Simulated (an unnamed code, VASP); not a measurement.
ZrNbB2 in VASP and in the unnamed code

```
Zr Nb B
1.0
     3.25530    0.00000    0.00000
     0.00000    1.74687    4.68159
     0.00000   -1.74687    4.68159
Zr Nb B
1 1 2
Direct
  0.00000 0.14837 0.14837
  0.50000 0.86177 0.86177
  0.50000 0.54797 0.54797
  0.00000 0.44188 0.44188
```

Alike in both runs: task single point; functional LDA; k mesh 14 × 14 × 14; occupations gaussian, width 0.1 eV; no spin polarisation.

|  | VASP | unnamed code |
| --- | --- | --- |
| version | VASP 6.6.1 | unnamed code |
| potentials or method | VASP PAW LDA potentials, release 64 (Zr_sv, Nb_sv, B) | scalar-relativistic, plane waves, PAW |
| plane-wave cutoff (eV) | 520 | 420 |
| valence electrons in the cell | 31 | 31 |

```csv
,VASP,unnamed code,unnamed code less VASP
gap on the k mesh at the Fermi level (eV),none,none,-
pressure (GPa),-20.7,-20.8,-0.16
largest component of the traceless stress (GPa),0.50,0.50,-0.003
rms of the force components (eV/Å),0.170,0.170,+0.0005
```

Atom by atom the forces differ by 0.004 eV/Å (rms over components). A gap of «none» marks a metal or a gap that the smearing closes.

Caveats: so large a pressure means that the cell lies far from this level's equilibrium, or that cutoff or potentials fall short (VASP).

How long it took:

- unnamed code: 113 s of wall time on 1 thread (processor not recorded), started by `dft run input.yaml --threads 1 --pin off --max-ram 1331MiB --backend cpu --events-out ev --progress --plain --runs-dir out`.

Each time is that of a single run on a host shared with other jobs, which can slow it. A run may also have computed things that aren't shown. The unnamed code was a development build.
